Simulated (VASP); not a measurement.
# ReH4NO4 (P1) in VASP: a series of runs

The runs below take ReH4NO4 through single point, with PBEsol.

Program: VASP 6.6.1. These are calculated values, not measurements. Logs are shortened: lines on timing, memory, paths and dates and some standing lists are left out, and cuts for length are marked.

## Step 1: The cell of the first run

The typed cell holds 40 atoms: a = 6.116 Å, b = 6.116 Å, c = 12.728 Å, α = 90.00°, β = 90.00°, γ = 90.00°.

## Step 2: Single point, PBEsol

File INCAR:

```
SYSTEM = ReH4NO4
PREC = Accurate ; ENCUT = 520
EDIFF = 1E-7 ; ISMEAR = -1
SIGMA = 0.05 ; LREAL = Auto
LASPH = .True. ; NELM = 60
ALGO = Normal ; ISIF = 2
LWAVE = .False. ; LCHARG = .False.
GGA = PS ; NBANDS = 106
```

File KPOINTS:

```
Automatic mesh
0
Gamma
  2 2 1
  0 0 0
```

File POSCAR:

```
ReH4NO4
1.0
    6.1155120000      0.0000000000      0.0000000000
    0.0000000000      6.1155120000      0.0000000000
    0.0000000000      0.0000000000     12.7278660000
Re H N O
4 16 4 16
Direct
    0.5022801034      0.0046275766      0.2500654862
    0.0012427414     -0.0030250942      0.4967289882
    0.0050036694      0.4952488034      0.7485779627
    0.4924853389      0.4984047125      0.0068668228
    0.9567146626      0.3463324085      0.2785148744
    0.0837542302      0.9807355459      0.0468735293
    0.0452455984      0.6029258057      0.3044186669
    0.8158597350      0.0606326993      0.0098288276
    0.5458087565      0.6112979584      0.4411265801
    0.8365775425      0.5473458314      0.2146942779
    0.4212729858      0.3629295470      0.4502247274
    0.0978658860      0.4974726564      0.1850035191
    0.5208067616      0.9149683624      0.8270121637
    0.6235127983      0.4390801621      0.5423375765
    0.6803355140      0.1058292421      0.7749060212
    0.3814235014      0.5424729769      0.5484108648
    0.0237429017      0.0868610837      0.9250647359
    0.4117071473      0.1591036041      0.7675756486
    0.9300284261      0.8424805642      0.9562168552
    0.5076762175      0.9725432638      0.6921663066
   -0.0143405818      0.5048473456      0.2481405760
   -0.0354344820     -0.0127544513     -0.0138279268
    0.5263500423      0.0319188320      0.7690291523
    0.4945293215      0.4881357440      0.4928084567
    0.6887240185      0.1275445130      0.1644973321
    0.8784383057      0.2078321488      0.4177212425
    0.3008088284      0.8899990712      0.1742161648
    0.6156475533      0.3109469820      0.9252768689
    0.2678107737      0.4043651619      0.0789998889
    0.6149117196      0.8001128932      0.3270068997
    0.2020435901      0.1039160744      0.5842063391
    0.3718249592      0.2202432110      0.3192601179
    0.2243802318      0.6015358976      0.6815910853
    0.3820939277      0.6964257449      0.9218434575
    0.8134560115      0.3975791397      0.6565358246
    0.1520232484      0.8232998316      0.4170141326
    0.7881269794      0.8775226015      0.5705119774
    0.0781945976      0.2630033266      0.8201689113
    0.6504770165      0.6302988204      0.0964497898
    0.9033421895      0.6804663289      0.8413507810
```

Potentials or basis: VASP PAW PBE potentials, release 64 (Re, H, N, O).

On the command line:

```
$ cat potpaw_PBE.64/Re/POTCAR potpaw_PBE.64/H/POTCAR potpaw_PBE.64/N/POTCAR potpaw_PBE.64/O/POTCAR > POTCAR
$ mpirun -np 1 vasp_std > vasp.out
```

OUTCAR:

```text
SYSTEM = ReH4NO4
   PREC = Accurate
   ENCUT = 520
   EDIFF = 1E-7
   ISMEAR = -1
   LREAL = Auto
   LASPH = .True.
   NELM = 60
   ISIF = 2
   GGA = PS

 ion  position               nearest neighbor table
   1  0.502  0.005  0.250-  27 1.72  30 1.73  25 1.75  32 1.78
   2  0.001  0.997  0.497-  36 1.73  37 1.76  31 1.78  26 1.80
   3  0.005  0.495  0.749-  33 1.72  38 1.75  40 1.75  35 1.76
   4  0.492  0.498  0.007-  39 1.70  28 1.72  29 1.75  34 1.76
   5  0.957  0.346  0.279-  21 1.06
   6  0.084  0.981  0.047-  22 1.06
   7  0.045  0.603  0.304-  21 1.00
   8  0.816  0.061  0.010-  22 1.06
   9  0.546  0.611  0.441-  24 1.05
  10  0.837  0.547  0.215-  21 1.04
[... 8 lines left out ...]
  19  0.930  0.842  0.956-  22 0.99
  20  0.508  0.973  0.692-  23 1.05
  21  0.986  0.505  0.248-   7 1.00  10 1.04  12 1.06   5 1.06
  22  0.965  0.987  0.986-  19 0.99  17 1.05   8 1.06   6 1.06
  23  0.526  0.032  0.769-  13 1.03  15 1.05  18 1.05  20 1.05
  24  0.495  0.488  0.493-  11 1.04  16 1.04   9 1.05  14 1.05
  25  0.689  0.128  0.164-   1 1.75
  26  0.878  0.208  0.418-   2 1.80
  27  0.301  0.890  0.174-   1 1.72
  28  0.616  0.311  0.925-   4 1.72
  29  0.268  0.404  0.079-   4 1.75
  30  0.615  0.800  0.327-   1 1.73
[... 8 lines left out ...]
  39  0.650  0.630  0.096-   4 1.70
  40  0.903  0.680  0.841-   3 1.75

  LATTYP: Found a simple tetragonal cell.
 ALAT       =     6.1155120000
 C/A-ratio  =     2.0812429115

  Lattice vectors:

 A1 = (   6.1155120000,   0.0000000000,   0.0000000000)
 A2 = (   0.0000000000,   6.1155120000,   0.0000000000)
 A3 = (   0.0000000000,   0.0000000000,  12.7278660000)

Analysis of symmetry for initial positions (statically):
=====================================================================
 Subroutine PRICEL returns:
 Original cell was already a primitive cell.

 Routine SETGRP: Setting up the symmetry group for a
 simple tetragonal supercell.

 Subroutine GETGRP returns: Found  1 space group operations
 (whereof  1 operations were pure point group operations)
 out of a pool of 16 trial point group operations.

The static configuration has the point symmetry C_1 .

Analysis of symmetry for dynamics (positions and initial velocities):
=====================================================================
 Subroutine PRICEL returns:
 Original cell was already a primitive cell.

 Routine SETGRP: Setting up the symmetry group for a
 simple tetragonal supercell.

 Subroutine GETGRP returns: Found  1 space group operations
 (whereof  1 operations were pure point group operations)
 out of a pool of 16 trial point group operations.

The dynamic configuration has the point symmetry C_1 .

 Subroutine INISYM returns: Found  1 space group operations
 (whereof  1 operations are pure point group operations),
 and found     1 'primitive' translations

----------------------------------------------------------------------------------------

                                     Primitive cell

  volume of cell :     476.0157

  direct lattice vectors                    reciprocal lattice vectors
     6.115512000  0.000000000  0.000000000     0.163518606  0.000000000  0.000000000
     0.000000000  6.115512000  0.000000000     0.000000000  0.163518606  0.000000000
     0.000000000  0.000000000 12.727866000     0.000000000  0.000000000  0.078567766

  length of vectors
     6.115512000  6.115512000 12.727866000     0.163518606  0.163518606  0.078567766

  position of ions in fractional coordinates (direct lattice)
     0.502280103  0.004627577  0.250065486
     0.001242741  0.996974906  0.496728988
     0.005003669  0.495248803  0.748577963
     0.492485339  0.498404712  0.006866823
     0.956714663  0.346332408  0.278514874
     0.083754230  0.980735546  0.046873529
[... 32 lines left out ...]
     0.650477016  0.630298820  0.096449790
     0.903342190  0.680466329  0.841350781

  ion indices of the primitive-cell ions
   primitive index   ion index
                 1           1
                 2           2
                 3           3
                 4           4
                 5           5
                 6           6
[... 32 lines left out ...]
                39          39
                40          40

----------------------------------------------------------------------------------------

 KPOINTS: Automatic mesh

Automatic generation of k-mesh.
 Grid dimensions read from file:
 generate k-points for:    2    2    1

 Generating k-lattice:

  Cartesian coordinates                     Fractional coordinates (reciprocal lattice)
     0.081759303  0.000000000  0.000000000     0.500000000  0.000000000  0.000000000
     0.000000000  0.081759303  0.000000000     0.000000000  0.500000000  0.000000000
     0.000000000  0.000000000  0.078567766     0.000000000  0.000000000  1.000000000

  Length of vectors
     0.081759303  0.081759303  0.078567766

  Shift w.r.t. Gamma in fractional coordinates (k-lattice)
[... 41 lines left out ...]
   PSTRESS=    0.0 pullay stress
   NELECT =     160.0000    total number of electrons
   NUPDOWN=      -1.0000    fix difference up-down
   EMIN   =  10.00;   EMAX   =-10.00  energy-range for DOS
   EFERMI =   0.00;   METHOD = LEGACY
   ISMEAR =    -1;   SIGMA  =   0.05  broadening in eV -4-tet -1-fermi 0-gaus
   EFERMI_NEDOS =   21; number of points for ismear=-14 and -15
   IALGO  =     38    algorithm
   IMIX   =      4    mixing-type and parameters
     AMIX     =   0.40;   BMIX     =  1.00
     AMIX_MAG =   1.60;   BMIX_MAG =  1.00
  volume/ion in A,a.u.               =      11.90        80.31
  Fermi-wavevector in a.u.,A,eV,Ry     =   1.138259  2.150998 17.628163  1.295633
  Thomas-Fermi vector in A             =   2.274964
   LORBIT       =      0    0 simple, 1 ext, 2 COOP (PROOUT), +10 PAW based schemes
   GGA     = PS    functional components
   LHFCALC =     F    Hartree Fock is set to
   AEXX    =    0.0000 exact exchange contribution
   IVDW    =     0    specifies the selected vdW correction
   LEPSILON=     F    determine dielectric tensor
   LRPA    =     F    only Hartree local field effects (RPA)
 non-spin polarized calculation
  energy-cutoff  :      520.00
  volume of cell :      476.02
 maximum number of plane-waves:     12843
 NGX is ok and might be reduce to    48
   NGX = 23   NGY = 23   NGZ = 47

 number of electron     160.0000005 magnetization

 Free energy of the ion-electron system (eV)
  ---------------------------------------------------
  ext. energy  EPLUGINS =         0.00000000
  ---------------------------------------------------
  free energy    TOTEN  =      -265.35490916 eV

  energy without entropy =     -265.35490916  energy(sigma->0) =     -265.35490916

 E-fermi :  -0.5125     XC(G=0):  -8.3647

 val. band max:       -1.7654908675   @ k =   0.0000   0.5000   0.0000
 cond. band min:       1.8743752809   @ k =   0.0000   0.0000   0.0000
 fundamental gap:      3.6398661484
 Fermi energy:        -0.5124703405

 k-point     1 :       0.0000    0.0000    0.0000
  band No.  band energies     occupation
      1     -19.3382      2.00000
      2     -19.0404      2.00000
      3     -18.8544      2.00000
      4     -18.7335      2.00000
      5     -18.5544      2.00000
      6     -18.4633      2.00000
[... 84 lines left out ...]
     91       3.7741      0.00000
     92       3.8306      0.00000

 k-point     2 :       0.5000    0.0000    0.0000
  band No.  band energies     occupation
      1     -19.2680      2.00000
      2     -19.0896      2.00000
      3     -18.7987      2.00000
      4     -18.6822      2.00000
      5     -18.5906      2.00000
      6     -18.5322      2.00000
[... 84 lines left out ...]
     91       3.7882      0.00000
     92       3.8893      0.00000

 k-point     3 :       0.0000    0.5000    0.0000
  band No.  band energies     occupation
      1     -19.2751      2.00000
      2     -18.9458      2.00000
      3     -18.9303      2.00000
      4     -18.8284      2.00000
      5     -18.5085      2.00000
      6     -18.4292      2.00000
[... 84 lines left out ...]
     91       3.8319      0.00000
     92       3.9249      0.00000

 k-point     4 :       0.5000    0.5000    0.0000
  band No.  band energies     occupation
      1     -19.2506      2.00000
      2     -18.9550      2.00000
      3     -18.8902      2.00000
      4     -18.7934      2.00000
      5     -18.5728      2.00000
      6     -18.5138      2.00000
[... 84 lines left out ...]
     91       3.7890      0.00000
     92       3.8395      0.00000
 [bands above 92 left out]

------------------------ aborting loop because EDIFF is reached ----------------------------------------

  FORCE on cell =-STRESS in cart. coord.  units (eV):
  Direction    XX          YY          ZZ          XY          YZ          ZX
  --------------------------------------------------------------------------------------
  -------------------------------------------------------------------------------------
  Total       -1.9723743      3.6130560     -4.1263988      1.8868090      5.2286027     -1.3051729
  in kB       -6.6386334     12.1608529    -13.8886663      6.3506367     17.5984729     -4.3929614
  external PRESSURE =      -2.7888156 kB  Pullay stress =       0.0000000 kB

 VOLUME and BASIS-vectors are now :
 -----------------------------------------------------------------------------
  energy-cutoff  :      520.00
  volume of cell :      476.02
      direct lattice vectors                 reciprocal lattice vectors
     6.115512000  0.000000000  0.000000000     0.163518606  0.000000000  0.000000000
     0.000000000  6.115512000  0.000000000     0.000000000  0.163518606  0.000000000
     0.000000000  0.000000000 12.727866000     0.000000000  0.000000000  0.078567766

 POSITION                                       TOTAL-FORCE (eV/Angst)
 -----------------------------------------------------------------------------------
      3.07170      0.02830      3.18280        -1.113310      2.168866      0.132498
      0.00760      6.09701      6.32230        -0.220869      2.566298      0.606120
      0.03060      3.02870      9.52780        -1.351581     -1.053250      0.154934
      3.01180      3.04800      0.08740        -3.664788      1.403357     -0.728740
      5.85080      2.11800      3.54490         0.492961      0.657833      0.042779
      0.51220      5.99770      0.59660        -0.851570     -0.043247     -0.460259
[... 32 lines left out ...]
      3.97800      3.85460      1.22760         2.433347      0.891518      1.377244
      5.52440      4.16140     10.70860        -0.432777      0.181021     -0.596724
 -----------------------------------------------------------------------------------
    total drift:                               -0.009165      0.001468      0.005524

  FREE ENERGIE OF THE ION-ELECTRON SYSTEM (eV)
  ---------------------------------------------------
  free  energy   TOTEN  =      -265.3549091553 eV

  energy  without entropy=     -265.3549091553  energy(sigma->0) =     -265.35490916
```

Wall time 6.2 min (1 thread of Intel Xeon Platinum 8488C (Sapphire Rapids), shared host); peak memory 0.55 GiB.

Results:

```
Free energy            : -265.3549 eV
Pressure               : -0.3 GPa
Largest force          : 3.991 eV/Å
Band gap on the k mesh : 3.64 eV
```

Forces on the atoms (eV/Å):
```
Re  -1.113  2.169  0.132
Re  -0.221  2.566  0.606
Re  -1.352 -1.053  0.155
Re  -3.665  1.403 -0.729
H    0.493  0.658  0.043
H   -0.852 -0.043 -0.460
H    0.112  1.039  0.999
H    0.851 -0.224  0.353
H   -0.188 -0.021  0.179
H    0.058  0.639  0.242
H    0.411 -0.200 -0.190
H   -0.046 -0.293  0.374
H   -0.934 -0.380  0.272
H    0.019 -0.176 -0.660
H   -0.537 -0.139 -0.262
H   -0.082  0.328 -0.416
H    0.028 -0.084  0.091
H    0.009 -0.604  1.016
H   -0.130 -2.129 -0.891
H    0.403 -0.458  0.562
N   -0.482 -1.990 -1.545
N    0.443  2.743  1.414
N    0.725  1.229 -1.882
N   -0.042  0.208  1.016
O    0.591  0.038 -0.189
O    0.998 -1.327  0.990
O   -1.152 -0.570 -0.884
O    1.124 -1.705 -0.412
O   -0.098 -0.748 -0.222
O    0.706 -0.660  0.904
O   -1.158 -0.225 -0.805
O    0.667 -0.786  0.125
O    1.113  0.533 -0.578
O    0.431  0.140  0.056
O   -0.145  0.559  0.501
O   -0.431 -0.997 -0.421
O    0.742 -0.125 -0.416
O    0.703 -0.386  0.151
O    2.433  0.892  1.377
O   -0.433  0.181 -0.597
```

Caveat: the k points lie up to 0.51 Å⁻¹ apart; the atoms stand as in a frame of molecular dynamics; the PAW data sets were made with another functional, which shifts forces and pressure a little; spin-orbit coupling is left out, which moves the levels of the heavy elements. A k mesh can miss the band edges.

## Step 3: Single point, PBEsol

File INCAR:

```
PREC = Accurate
ENCUT = 520
EDIFF = 1E-6
ISMEAR = -1
SIGMA = 0.05
LREAL = Auto
LASPH = True
NELM = 60
ALGO = Normal
ISIF = 2
LWAVE = False
LCHARG = False
GGA = PS
NBANDS = 106
```

File KPOINTS:

```
Automatic mesh
0
Gamma
  2 2 1
```

File POSCAR:

```
ReH4NO4
1.0
    6.1155120000      0.0000000000      0.0000000000
    0.0000000000      6.1155120000      0.0000000000
    0.0000000000      0.0000000000     12.7278660000
Re H N O
4 16 4 16
Direct
    0.4984047125      0.0057231512      0.2507254555
    0.0048401508     -0.0016678898      0.4945919449
    0.0071457631      0.4890023926      0.7475172979
    0.4814478330      0.4985355274      0.0091531448
    0.9520543824      0.3859039112      0.3139882208
    0.0866975651      0.9859517895      0.0345226765
    0.0822989146      0.6336673037      0.2958547804
    0.8262104628     -0.0147330264      0.0386396274
    0.5068422726      0.6430205680      0.4457385079
    0.8306254652      0.5749150684      0.2355147359
    0.4363494013      0.3716450888      0.4568322765
    0.0849969716      0.4457026656      0.1964508426
    0.5124346089      0.8947738145      0.8198546402
    0.6315906174      0.4603048772      0.5384170449
    0.6726828432      0.0288446822      0.7313559084
    0.3770575546      0.5251073009      0.5563776363
   -0.0538793808      0.1523012301      0.9509135310
    0.5179778897      0.1629135876      0.8165469372
    0.9707772628      0.8685781338      0.9299987916
    0.3989363442      1.0243132546      0.7175986925
   -0.0165480830      0.5093768110      0.2565316134
   -0.0466191547      0.0015861305     -0.0114001829
    0.5315662859      0.0320823506      0.7687305947
    0.4942676917      0.5107503673      0.4933191471
    0.6906044825      0.1280677726      0.1673964826
    0.8945448885      0.1943418638      0.4164484447
    0.2971133079      0.8973901122      0.1676478995
    0.6380496024      0.3017245326      0.9402597419
    0.2574927496      0.4124266292      0.0809326560
    0.6259328736      0.8051983219      0.3267947667
    0.1663474783      0.1127133754      0.5859426867
    0.3889617092      0.2170218945      0.3216407212
    0.2250016025      0.6132111261      0.6837752692
    0.3871139489      0.6907352974      0.9212699128
    0.8256544996      0.4152718530      0.6519867510
    0.1493742470      0.8251639438      0.4046789933
    0.8026637835      0.8709491536      0.5635744437
    0.0704274638      0.2422528155      0.8091537104
    0.6682514890      0.6341905633      0.0955934011
    0.8896556821      0.6741872144      0.8322919176
```

Potentials or basis: VASP PAW PBE potentials, release 64 (Re, H, N, O).

On the command line:

```
$ cat potpaw_PBE.64/Re/POTCAR potpaw_PBE.64/H/POTCAR potpaw_PBE.64/N/POTCAR potpaw_PBE.64/O/POTCAR > POTCAR
$ mpirun -np 1 vasp_std > vasp.out
```

It took 6.7 min on 1 thread of Intel Xeon Platinum 8488C (Sapphire Rapids), shared host; peak memory 0.56 GiB.

Results (log left out):

| Property | Result |
| --- | --- |
| Free energy | -265.1970 eV |
| Pressure | 1.9 GPa |
| Largest force | 4.463 eV/Å |
| Band gap on the k mesh | 3.72 eV |

Forces in eV/Å, atoms in the order of the input:
```
Re   0.239 -0.520 -2.330
Re   0.569 -2.962 -3.289
Re   0.739 -0.672 -0.424
Re   3.208  1.225  1.969
H    0.256  0.432 -0.568
H    1.158  0.245  0.778
H   -1.181 -0.779 -0.475
H   -1.110 -0.193  0.505
H    0.341  0.779 -0.624
H    0.784 -0.137 -0.377
H    0.216  0.047 -0.988
H   -0.857  0.305  0.076
H    0.241  0.357 -0.503
H    0.033  0.777 -0.812
H    1.740 -0.132 -1.077
H    0.543  0.813 -0.896
H    0.084 -0.286  0.048
H    0.170  1.174  0.745
H   -0.809  1.279  1.071
H    0.204  0.192 -0.139
N    1.011  0.267  1.412
N    0.830 -1.349 -1.994
N   -2.525 -1.903  0.885
N   -1.009 -2.232  3.342
O    0.162 -0.177  0.044
O   -1.314  2.421 -1.320
O   -0.144 -0.037  0.290
O   -1.043 -0.104 -0.046
O   -0.560 -0.950  0.184
O    0.099 -0.514  0.576
O    3.066  1.714  2.505
O   -0.752  1.229  1.455
O    1.085  0.149 -0.321
O   -0.401  0.929 -1.152
O   -1.785 -0.321 -1.284
O   -0.224  0.037  1.078
O   -1.786 -1.209  1.044
O    0.674 -0.163  0.704
O   -1.284 -0.905 -1.270
O   -0.666  1.178  1.178
```

Stress tensor (GPa, compression positive):
```
 2.45 -0.06  0.63
-0.06  2.24 -0.80
 0.63 -0.80  1.10
```

Levels at points of the mesh, in eV from the valence-band top:
```tsv
k point	band 76	band 77	band 78	band 79	band 80	band 81	band 82	band 83	band 84	band 85
(0.00, 0.00, 0.00)	-0.31	-0.24	-0.14	-0.08	0.00	3.72	3.78	3.92	4.00	4.25
(0.50, 0.00, 0.00)	-0.34	-0.28	-0.12	-0.12	-0.09	3.77	3.91	4.02	4.03	4.35
(0.00, 0.50, 0.00)	-0.38	-0.30	-0.19	-0.10	-0.02	3.76	3.89	4.01	4.12	4.29
(0.50, 0.50, 0.00)	-0.40	-0.33	-0.22	-0.13	-0.08	3.80	3.93	4.04	4.12	4.37
```

Caveat: the k points lie up to 0.51 Å⁻¹ apart; the atoms stand as in a frame of molecular dynamics; the PAW data sets were made with another functional, which shifts forces and pressure a little; spin-orbit coupling is left out, which moves the levels of the heavy elements.
